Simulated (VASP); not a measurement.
# GaIr (Pm-3m) in VASP: notebook

Runs on GaIr. Level: PBEsol. Tasks: single point.

All numbers are computed with VASP 6.6.1; they aren't measurements. Logs are shortened: lines on timing, memory, paths and dates and some standing lists are left out, and cuts for length are marked.

## (1) The cell of the first run

Symmetry: Pm-3m, No. 221, cubic system. The conventional cell has a = 2.982 Å, b = 2.982 Å, c = 2.982 Å, α = 90.00°, β = 90.00°, γ = 90.00°. Within 3.4 Å of Ga (site symmetry m-3m) lie 8 Ir at 2.58 Å and 6 Ga at 2.98 Å. Ir (site symmetry m-3m) has 8 Ga at 2.58 Å and 6 Ir at 2.98 Å within 3.4 Å.

## (2) Single point, PBEsol

Input file INCAR:

```
  PREC = Accurate
  ENCUT = 520
  EDIFF = 1E-6
  ISMEAR = -1
  SIGMA = 0.1
  LREAL = False
  LASPH = True
  NELM = 80
  ALGO = Normal
  ISIF = 2
  LWAVE = False
  LCHARG = True
  GGA = PS
  LELF = True
  LVHAR = True
  NBANDS = 18
```

Input file KPOINTS:

```
Automatic mesh
0
Gamma
  16 16 16
```

Input file POSCAR:

```
GaIr
1.0
    2.9824365272      0.0000000000      0.0000000000
    0.0000000000      2.9824365272      0.0000000000
    0.0000000000      0.0000000000      2.9824365272
Ga Ir
1 1
Direct
    0.0000000000      0.0000000000      0.0000000000
    0.5000000000      0.5000000000      0.5000000000
```

Potentials or basis: VASP PAW PBE potentials, release 64 (Ga_d, Ir).

On the command line:

```bash
> cat potpaw_PBE.64/Ga_d/POTCAR potpaw_PBE.64/Ir/POTCAR > POTCAR
> mpirun -np 1 vasp_std > vasp.out
```

OUTCAR:

```text
PREC = Accurate
   ENCUT = 520
   EDIFF = 1E-6
   ISMEAR = -1
   LREAL = False
   LASPH = True
   NELM = 80
   ISIF = 2
   GGA = PS

 ion  position               nearest neighbor table
   1  0.000  0.000  0.000-   2 2.58   2 2.58   2 2.58   2 2.58   2 2.58   2 2.58   2 2.58   2 2.58

   2  0.500  0.500  0.500-   1 2.58   1 2.58   1 2.58   1 2.58   1 2.58   1 2.58   1 2.58   1 2.58

  LATTYP: Found a simple cubic cell.
 ALAT       =     2.9824365272

  Lattice vectors:

 A1 = (   2.9824365272,   0.0000000000,   0.0000000000)
 A2 = (   0.0000000000,   2.9824365272,   0.0000000000)
 A3 = (   0.0000000000,   0.0000000000,   2.9824365272)

Analysis of symmetry for initial positions (statically):
=====================================================================
 Subroutine PRICEL returns:
 Original cell was already a primitive cell.

 Routine SETGRP: Setting up the symmetry group for a
 simple cubic supercell.

 Subroutine GETGRP returns: Found 48 space group operations
 (whereof 48 operations were pure point group operations)
 out of a pool of 48 trial point group operations.

The static configuration has the point symmetry O_h .

Analysis of symmetry for dynamics (positions and initial velocities):
=====================================================================
 Subroutine PRICEL returns:
 Original cell was already a primitive cell.

 Routine SETGRP: Setting up the symmetry group for a
 simple cubic supercell.

 Subroutine GETGRP returns: Found 48 space group operations
 (whereof 48 operations were pure point group operations)
 out of a pool of 48 trial point group operations.

The dynamic configuration has the point symmetry O_h .

 Subroutine INISYM returns: Found 48 space group operations
 (whereof 48 operations are pure point group operations),
 and found     1 'primitive' translations

----------------------------------------------------------------------------------------

                                     Primitive cell

  volume of cell :      26.5286

  direct lattice vectors                    reciprocal lattice vectors
     2.982436527  0.000000000  0.000000000     0.335296323  0.000000000  0.000000000
     0.000000000  2.982436527  0.000000000     0.000000000  0.335296323  0.000000000
     0.000000000  0.000000000  2.982436527     0.000000000  0.000000000  0.335296323

  length of vectors
     2.982436527  2.982436527  2.982436527     0.335296323  0.335296323  0.335296323

  position of ions in fractional coordinates (direct lattice)
     0.000000000  0.000000000  0.000000000
[... 77 lines left out ...]
   NELM   =     80;   NELMIN=  2; NELMDL= -5     # of ELM steps
   EDIFF  = 0.1E-05   stopping-criterion for ELM
   LREAL  =      F    real-space projection
   EDIFFG = 0.1E-04   stopping-criterion for IOM
   NSW    =      0    number of steps for IOM
   IBRION =     -1    ionic relax: 0-MD 1-quasi-New 2-CG
   NFREE  =      0    steps in history (QN), initial steepest desc. (CG)
   ISIF   =      2    stress and relaxation
   ISYM   =      2    0-nonsym 1-usesym 2-fastsym
   POTIM  = 0.5000    time-step for ionic-motion
   TEBEG  =    0.0;   TEEND  =   0.0 temperature during run
   PSTRESS=    0.0 pullay stress
   NELECT =      22.0000    total number of electrons
   NUPDOWN=      -1.0000    fix difference up-down
   EMIN   =  10.00;   EMAX   =-10.00  energy-range for DOS
   EFERMI =   0.00;   METHOD = LEGACY
   ISMEAR =    -1;   SIGMA  =   0.10  broadening in eV -4-tet -1-fermi 0-gaus
   EFERMI_NEDOS =   21; number of points for ismear=-14 and -15
   IALGO  =     38    algorithm
   IMIX   =      4    mixing-type and parameters
     AMIX     =   0.40;   BMIX     =  1.00
     AMIX_MAG =   1.60;   BMIX_MAG =  1.00
  volume/ion in A,a.u.               =      13.26        89.51
  Fermi-wavevector in a.u.,A,eV,Ry     =   1.538076  2.906543 32.187008  2.365678
  Thomas-Fermi vector in A             =   2.644495
   LORBIT       =      0    0 simple, 1 ext, 2 COOP (PROOUT), +10 PAW based schemes
   GGA     = PS    functional components
   LHFCALC =     F    Hartree Fock is set to
   AEXX    =    0.0000 exact exchange contribution
   IVDW    =     0    specifies the selected vdW correction
   LEPSILON=     F    determine dielectric tensor
   LRPA    =     F    only Hartree local field effects (RPA)
 non-spin polarized calculation
  energy-cutoff  :      520.00
  volume of cell :       26.53
 maximum number of plane-waves:       739
 NGX is ok and might be reduce to    24
   NGX = 11   NGY = 11   NGZ = 11

 number of electron      21.9999991 magnetization

 Free energy of the ion-electron system (eV)
  ---------------------------------------------------
  ext. energy  EPLUGINS =         0.00000000
  ---------------------------------------------------
  free energy    TOTEN  =       -13.96565194 eV

  energy without entropy =      -13.94317592  energy(sigma->0) =      -13.95441393

 E-fermi :  10.3788     XC(G=0): -13.7847

 val. band max:       10.3487150463   @ k =   0.4375   0.4375   0.0000
 cond. band min:      10.3961269063   @ k =   0.5000   0.4375   0.1250
 fundamental gap:      0.0474118601
 Fermi energy:        10.3787892807

 k-point     1 :       0.0000    0.0000    0.0000
  band No.  band energies     occupation
      1      -5.3132      2.00000
      2      -5.3132      2.00000
      3      -5.0238      2.00000
      4      -5.0238      2.00000
      5      -5.0238      2.00000
      6      -2.9617      2.00000
[... 481 lines left out ...]
      5      -5.0114      2.00000
      6       1.7689      2.00000
[... 10 lines left out ...]
     17      22.6971      0.00000
     18      24.3379      0.00000

 [... further k-points ...]

------------------------ aborting loop because EDIFF is reached ----------------------------------------

  FORCE on cell =-STRESS in cart. coord.  units (eV):
  Direction    XX          YY          ZZ          XY          YZ          ZX
  --------------------------------------------------------------------------------------
  -------------------------------------------------------------------------------------
  Total        1.7782091      1.7782091      1.7782091      0.0000000      0.0000000      0.0000000
  in kB      107.3939400    107.3939400    107.3939400      0.0000000      0.0000000      0.0000000
  external PRESSURE =     107.3939400 kB  Pullay stress =       0.0000000 kB

 VOLUME and BASIS-vectors are now :
 -----------------------------------------------------------------------------
  energy-cutoff  :      520.00
  volume of cell :       26.53
      direct lattice vectors                 reciprocal lattice vectors
     2.982436527  0.000000000  0.000000000     0.335296323  0.000000000  0.000000000
     0.000000000  2.982436527  0.000000000     0.000000000  0.335296323  0.000000000
     0.000000000  0.000000000  2.982436527     0.000000000  0.000000000  0.335296323

 POSITION                                       TOTAL-FORCE (eV/Angst)
 -----------------------------------------------------------------------------------
      0.00000      0.00000      0.00000         0.000000      0.000000      0.000000
      1.49122      1.49122      1.49122         0.000000      0.000000      0.000000
 -----------------------------------------------------------------------------------
    total drift:                                0.000000      0.000000     -0.000000

  FREE ENERGIE OF THE ION-ELECTRON SYSTEM (eV)
  ---------------------------------------------------
  free  energy   TOTEN  =       -13.9656519352 eV

  energy  without entropy=      -13.9431759250  energy(sigma->0) =      -13.95441393
```

stdout:

```text
POSCAR found type information on POSCAR GaIr
 POSCAR found :  2 types and       2 ions
 scaLAPACK will be used
 -----------------------------------------------------------------------------
|                                                                             |
|                                                                             |
|     You enforced a specific xc type in the INCAR file but a different       |
|     I HOPE YOU KNOW WHAT YOU ARE DOING!                                     |
|                                                                             |
 -----------------------------------------------------------------------------

 LDA part: xc-table for (Slater+PW92), standard interpolation
 POSCAR, INCAR and KPOINTS ok, starting setup
 FFT: planning ... GRIDC
 FFT: planning ... GRID_SOFT
 FFT: planning ... GRID
 WAVECAR not read
 entering main loop
```

Run time: 62 s. Hardware: 1 thread of Intel Xeon 8259CL, shared host; peak memory 0.21 GiB.

What came out:

- Free energy: -13.9657 eV
- Pressure: 10.7 GPa
- Band gap on the k mesh: zero (bands 11 and 12 overlap by 0.74 eV)

Levels at points of the mesh, in eV from the Fermi level:
| k point | band 8 | band 9 | band 10 | band 11 | band 12 | band 13 | band 14 | band 15 |
| --- | --- | --- | --- | --- | --- | --- | --- | --- |
| (0.00, 0.00, 0.00) | -5.45 | -1.52 | -1.52 | -1.52 | 3.82 | 3.82 | 3.82 | 9.74 |
| (0.50, 0.00, 0.00) | -5.12 | -3.84 | -3.84 | -1.48 | 0.27 | 8.71 | 11.26 | 11.26 |
| (0.50, 0.50, 0.00) | -3.66 | -3.66 | -2.76 | -2.76 | -0.18 | 2.99 | 3.74 | 8.47 |
| (0.50, 0.50, 0.50) | -7.04 | -1.66 | -0.07 | -0.07 | 3.48 | 3.48 | 3.48 | 6.56 |

Caveat: the cell stands under pressure; the PAW data sets were made with another functional, which shifts forces and pressure a little; spin-orbit coupling is left out, which moves the levels of the heavy elements.

## (3) Single point, PBEsol

This run uses another cell than the first one, of 13.41 Å³/atom.

Input file INCAR:

```
PREC = Accurate
ENCUT = 520
EDIFF = 1E-7
ISMEAR = -1
SIGMA = 0.1
LREAL = False
LASPH = True
NELM = 80
ALGO = Normal
ISIF = 2
LWAVE = False
LCHARG = True
GGA = PS
LELF = True
LVHAR = True
NBANDS = 18
```

Input file KPOINTS:

```
regular mesh
0
Gamma
  16 16 16
```

Input file POSCAR:

```
GaIr
1.0
    2.9929465535      0.0000000000      0.0000000000
    0.0000000000      2.9929465535      0.0000000000
    0.0000000000      0.0000000000      2.9929465535
Ga Ir
1 1
Direct
    0.0000000000      0.0000000000      0.0000000000
    0.5000000000      0.5000000000      0.5000000000
```

Potentials or basis: VASP PAW PBE potentials, release 64 (Ga_d, Ir).

On the command line:

```bash
> cat potpaw_PBE.64/Ga_d/POTCAR potpaw_PBE.64/Ir/POTCAR > POTCAR
> mpirun -np 1 vasp_std > vasp.out
```

It took 74 s on 1 thread of Intel Xeon 8259CL, shared host; peak memory 0.21 GiB.

It converged, with:

| Property | Result |
| --- | --- |
| Free energy | -13.9819 eV |
| Pressure | 7.7 GPa |
| Band gap on the k mesh | zero (bands 11 and 12 overlap by 0.74 eV) |

Levels at points of the mesh, in eV from the Fermi level:
| k point | band 8 | band 9 | band 10 | band 11 | band 12 | band 13 | band 14 | band 15 |
| --- | --- | --- | --- | --- | --- | --- | --- | --- |
| (0.00, 0.00, 0.00) | -5.37 | -1.50 | -1.50 | -1.50 | 3.82 | 3.82 | 3.82 | 9.59 |
| (0.50, 0.00, 0.00) | -5.03 | -3.77 | -3.77 | -1.45 | 0.27 | 8.72 | 11.16 | 11.16 |
| (0.50, 0.50, 0.00) | -3.60 | -3.60 | -2.72 | -2.72 | -0.18 | 2.94 | 3.67 | 8.44 |
| (0.50, 0.50, 0.50) | -6.94 | -1.67 | -0.07 | -0.07 | 3.47 | 3.47 | 3.47 | 6.47 |

Caveat: the cell stands under pressure; the PAW data sets were made with another functional, which shifts forces and pressure a little; spin-orbit coupling is left out, which moves the levels of the heavy elements.

## (4) Single point, PBEsol

This run uses another cell than the first one, of 13.55 Å³/atom.

Input file INCAR:

```
SYSTEM = GaIr
ALGO = Normal ; EDIFF = 1E-6
ENCUT = 520 ; GGA = PS
ISIF = 2 ; ISMEAR = -1
LASPH = .True. ; LCHARG = .True.
LELF = .True. ; LREAL = .False.
LVHAR = .True. ; LWAVE = .False.
NBANDS = 18 ; NELM = 100
PREC = Accurate ; SIGMA = 0.1
```

Input file KPOINTS:

```
k-points
0
Gamma
  16 16 16
  0 0 0
```

Input file POSCAR:

```
GaIr
1.0
    3.0040658834      0.0000000000      0.0000000000
    0.0000000000      3.0040658834      0.0000000000
    0.0000000000      0.0000000000      3.0040658834
Ga Ir
1 1
Direct
    0.0000000000      0.0000000000      0.0000000000
    0.5000000000      0.5000000000      0.5000000000
```

On the command line:

```bash
> cat potpaw_PBE.64/Ga_d/POTCAR potpaw_PBE.64/Ir/POTCAR > POTCAR
> mpirun -np 1 vasp_std > vasp.out
```

It took 71 s on 1 thread of Intel Xeon 8259CL, shared host; peak memory 0.21 GiB.

The run converged. Its results:

* Free energy: -13.9934 eV
* Pressure: 4.6 GPa
* Band gap on the k mesh: zero (bands 11 and 12 overlap by 0.75 eV)

Levels at points of the mesh, in eV from the Fermi level:
```
           k point  band 9  band 10  band 11  band 12  band 13  band 14
(0.00, 0.00, 0.00)   -1.47    -1.47    -1.47     3.81     3.81     3.81
(0.50, 0.00, 0.00)   -3.70    -3.70    -1.42     0.26     8.73    11.06
(0.50, 0.50, 0.00)   -3.53    -2.67    -2.67    -0.18     2.90     3.60
(0.50, 0.50, 0.50)   -1.68    -0.07    -0.07     3.47     3.47     3.47
```

Caveat: the cell stands under pressure; the PAW data sets were made with another functional, which shifts forces and pressure a little; spin-orbit coupling is left out, which moves the levels of the heavy elements.

## (5) Summary

| cell | gap on the mesh (eV) | pressure (GPa) |
| --- | --- | --- |
| a = 2.982 Å, 2 atoms | none | 10.7 |
| a = 2.993 Å, 2 atoms | none | 7.7 |
| a = 3.004 Å, 2 atoms | none | 4.6 |

Alike in all rows: task single point; level PBEsol; potentials or basis VASP PAW PBE potentials, release 64 (Ga_d, Ir); no spin polarisation; k mesh 16 × 16 × 16; cutoff (eV) 520; smearing fermi-dirac 0.1 eV.

Caveats: the cell stands under pressure; the PAW data sets were made with another functional, which shifts forces and pressure a little; spin-orbit coupling is left out, which moves the levels of the heavy elements.

Total energies depend on the potentials used, so only differences within one code and one set of settings carry meaning.
